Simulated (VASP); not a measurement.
# CdO (Monteponite): cell size against the level of theory, part 2 of 2

Aim: relax CdO (Monteponite) at several levels and hold each cell against experiment. The start is a cell from a database of measured crystal structures.

VASP 6.6.1, plane waves and PAW; the level of theory is named at each step.

So far. Step 2 (Relaxation with PBE): It ends with forces that vanish by symmetry and a pressure of -0.03 GPa. The volume lies +5.6 % from that of the database's start. The conventional cell has a = 4.782 Å.

## (3) Relaxation with LDA (continued)

Level of this step: LDA; plane waves and PAW (Cd, O) (VASP).

Relaxation path:

```csv
step,energy less that of the first step (eV),largest force (eV/Å),pressure (GPa),volume (Å³)
1,0.0000,0.0000,-4.01,25.89
2,-0.0030,0.0000,3.51,24.70
3,-0.0086,0.0000,-0.02,25.22
```

```csv
"conventional cell, symmetrised",before,after,change
a (Å),4.696,4.655,-0.9 %
b (Å),4.696,4.655,-0.9 %
c (Å),4.696,4.655,-0.9 %
volume (Å³/atom),12.95,12.61,-2.6 %
```

The relaxed structure:

```xyz
2
Lattice="0.0000 2.3277 2.3277 2.3277 0.0000 2.3277 2.3277 2.3277 0.0000" Properties=species:S:1:pos:R:3 pbc="T T T"
Cd    0.0000    0.0000    0.0000
O     2.3277    2.3277    2.3277
```

This step gave:

```
free energy (TOTEN)             : -9.391 eV
energy at zero smearing         : -9.390 eV
Fermi energy                    : 2.105 eV
pressure                        : -0.01662 GPa
SCF cycles over all ionic steps : 27
```

It ends at 12.61 Å³/atom, -2.6 % from the start, with -0.02 GPa left. The conventional cell has a = 4.655 Å.

## (4) Relaxation with PBE + D3(BJ)

This step: PBE with D3(BJ); plane waves and PAW (Cd, O) (VASP 6.6.1).

A dispersion term adds the long-range attraction that semilocal functionals lack. D3 with Becke-Johnson damping keeps a finite attraction at short range.

The input, INCAR:

```
SYSTEM = CdO
PREC = Accurate
ENCUT = 560
EDIFF = 1E-06
NELM = 100
ISMEAR = -1
SIGMA = 0.05
LREAL = .FALSE.
ALGO = Normal
GGA = PE
IVDW = 12
NBANDS = 15
LORBIT = 11
LWAVE = .FALSE.
LCHARG = .FALSE.
KPAR = 2
IBRION = 2
NSW = 60
ISIF = 3
EDIFFG = -0.01
```

The input, POSCAR:

```
CdO
1.0
    0.0000000000      2.3481500000      2.3481500000
    2.3481500000      0.0000000000      2.3481500000
    2.3481500000      2.3481500000      0.0000000000
Cd O
1 1
Direct
    0.0000000000      0.0000000000      0.0000000000
    0.5000000000      0.5000000000      0.5000000000
```

The input, KPOINTS:

```
Automatic mesh
0
Gamma
10 10 10
0 0 0
```

PAW data sets: Cd and O (PBE family, release 64).

The run is started by

```sh
mpirun -np 2 vasp_std
```

Log:

```text
[... set-up lines as in an earlier step ...]
 entering main loop
       N       E                     dE             d eps       ncg     rms          rms(c)
[... 13 cycles as in an earlier step ...]
   1 F= -.82839759E+01 E0= -.82837069E+01  d E =-.828398E+01
[...]
N       E                     dE             d eps       ncg     rms          rms(c)
DAV:   1    -0.812363655964E+01   -0.42855E+00   -0.75765E+00  1473   0.378E+01    0.485E+00
DAV:   2    -0.777107327573E+01    0.35256E+00   -0.84833E-01  1452   0.115E+01    0.156E+00
DAV:   3    -0.773468900578E+01    0.36384E-01   -0.72379E-02  1627   0.474E+00    0.172E+00
DAV:   4    -0.772978606654E+01    0.49029E-02   -0.76930E-03  1515   0.887E-01    0.105E+00
DAV:   5    -0.772807502562E+01    0.17110E-02   -0.90437E-04  1459   0.387E-01    0.115E-01
DAV:   6    -0.772807107106E+01    0.39546E-05   -0.16633E-04  1613   0.135E-01    0.399E-02
DAV:   7    -0.772807234427E+01   -0.12732E-05   -0.10172E-05  1487   0.344E-02    0.541E-03
DAV:   8    -0.772807221597E+01    0.12829E-06   -0.23970E-07   775   0.826E-03
   2 F= -.82894129E+01 E0= -.82891356E+01  d E =-.543700E-02
 trial-energy change:   -0.005437  1 .order   -0.006138   -0.032739    0.020463
 step:   0.5963(harm=  0.6154)  dis= 0.00000  next Energy=    -8.293589 (dE=-0.961E-02)
[...]
N       E                     dE             d eps       ncg     rms          rms(c)
DAV:   1    -0.778679126176E+01   -0.58719E-01   -0.12190E+00  1487   0.148E+01    0.181E+00
DAV:   2    -0.772759598987E+01    0.59195E-01   -0.13721E-01  1473   0.480E+00    0.541E-01
DAV:   3    -0.772212606930E+01    0.54699E-02   -0.11463E-02  1613   0.200E+00    0.579E-01
DAV:   4    -0.772150140144E+01    0.62467E-03   -0.12203E-03  1522   0.347E-01    0.348E-01
DAV:   5    -0.772130128125E+01    0.20012E-03   -0.15072E-04  1473   0.139E-01    0.250E-02
DAV:   6    -0.772130549009E+01   -0.42088E-05   -0.17927E-05  1585   0.435E-02    0.152E-02
DAV:   7    -0.772130508092E+01    0.40917E-06   -0.10024E-06   939   0.110E-02
   3 F= -.82935322E+01 E0= -.82932585E+01  d E =-.955630E-02
[...]
reached required accuracy - stopping structural energy minimisation
```

Elapsed: 28 s, on 2 MPI ranks of AMD EPYC 7R43, shared host; peak memory 0.3 GiB.

Parts of OUTCAR (step 4):

```text
 Edisp (eV)   -0.56134

 Edisp (eV)   -0.57223

  Total      -0.00095    -0.00095    -0.00095    -0.00000    -0.00000     0.00000
  in kB      -0.05703    -0.05703    -0.05703    -0.00000    -0.00000     0.00000
  external pressure =       -0.06 kB  Pullay stress =        0.00 kB

 POSITION                                       TOTAL-FORCE (eV/Angst)
 -----------------------------------------------------------------------------------
      0.00000      0.00000      0.00000         0.000000      0.000000      0.000000
      2.37087      2.37087      2.37087         0.000000     -0.000000     -0.000000
 -----------------------------------------------------------------------------------
    total drift:                                0.000000      0.000000      0.000000

  FREE ENERGIE OF THE ION-ELECTRON SYSTEM (eV)
  ---------------------------------------------------
  free  energy   TOTEN  =        -8.2935322410 eV

  energy  without entropy=       -8.2929847797  energy(sigma->0) =       -8.29325851

[... 2 parts as in an earlier step ...]

[... 2 further parts left out ...]
[key lines of the parts left out:]
E-fermi :   1.9543
```

Step by step:

```csv
step,energy less that of the first step (eV),largest force (eV/Å),pressure (GPa),volume (Å³)
1,0.0000,0.0000,4.16,25.89
2,-0.0054,0.0000,-2.48,27.18
3,-0.0096,0.0000,-0.01,26.65
```

```csv
"conventional cell, symmetrised",before,after,change
a (Å),4.696,4.742,+1.0 %
b (Å),4.696,4.742,+1.0 %
c (Å),4.696,4.742,+1.0 %
volume (Å³/atom),12.95,13.33,+2.9 %
```

Final coordinates:

```
Cd O
1.0
     0.00000    2.37087    2.37087
     2.37087    0.00000    2.37087
     2.37087    2.37087    0.00000
Cd O
1 1
Direct
  0.00000 0.00000 0.00000
  0.50000 0.50000 0.50000
```

It ends at 13.33 Å³/atom, +2.9 % from the start, with -0.01 GPa left. The conventional cell has a = 4.742 Å. Against plain PBE, the dispersion term moves a by -0.9 %.

## (5) The cells as a table

This step: relaxed cells at several levels; plane waves and PAW (VASP 6.6.1).

No new run; the numbers come from the runs before.

Lengths are those of the conventional cell; cost is the wall time of each run, as given at its step, times its ranks, without the set-up around it. Results by level, by row:

```csv
level,volume (Å³/atom),change from the start (%),a (Å),cost (core minutes)
PBE,13.67,5.6,4.782,1.07
LDA,12.61,-2.6,4.655,1
PBE + D3(BJ),13.33,2.9,4.742,0.933
```

## (6) What came out

| Quantity | Value |
| --- | --- |
| volume, PBE | 13.67 Å³/atom |
| volume, LDA | 12.61 Å³/atom |
| volume, PBE + D3(BJ) | 13.33 Å³/atom |

In words: For CdO (Monteponite) the levels give volumes between 12.61 Å³/atom (LDA) and 13.67 Å³/atom (PBE), a spread of 8.4 %, while the cost of the finished runs spans a factor of 1.1. Against the volume of the start, a cell from experiment, LDA comes nearest (-2.6 %) and PBE lies farthest (+5.6 %); thermal expansion is in that cell alone. The costs hold the number of ionic steps as well as the price of the functional. Adding D3(BJ) to PBE changes the volume by -2.5 % (a by -0.9 %). Within 0.02 Å all end in space group Fm-3m; the runs can't lower the symmetry of the start. Each is a single relaxation on the plane waves of the start cell, so larger changes of volume carry a basis-set error that was not tested here. Zero-point and thermal expansion are not included.

[Lines on the potential files, build, host, timing and source positions are cut from VASP's logs without a mark.]

[Logs are printed without paths, hosts, clocks, repeated set-up lines and the standing remarks that a program may print on its own settings, such as how far it seeks lower states.]

[Hosts, paths, dates, database ids (printed as entryN), source tags and the programs' standing remarks are cut or masked in the printed files.]

[A measured line is paired with the nearest computed mode of its activity, which favours agreement.]

[In band tables of VASP the shares of atoms and orbitals are scaled to a sum of 1 inside the atoms' spheres.]
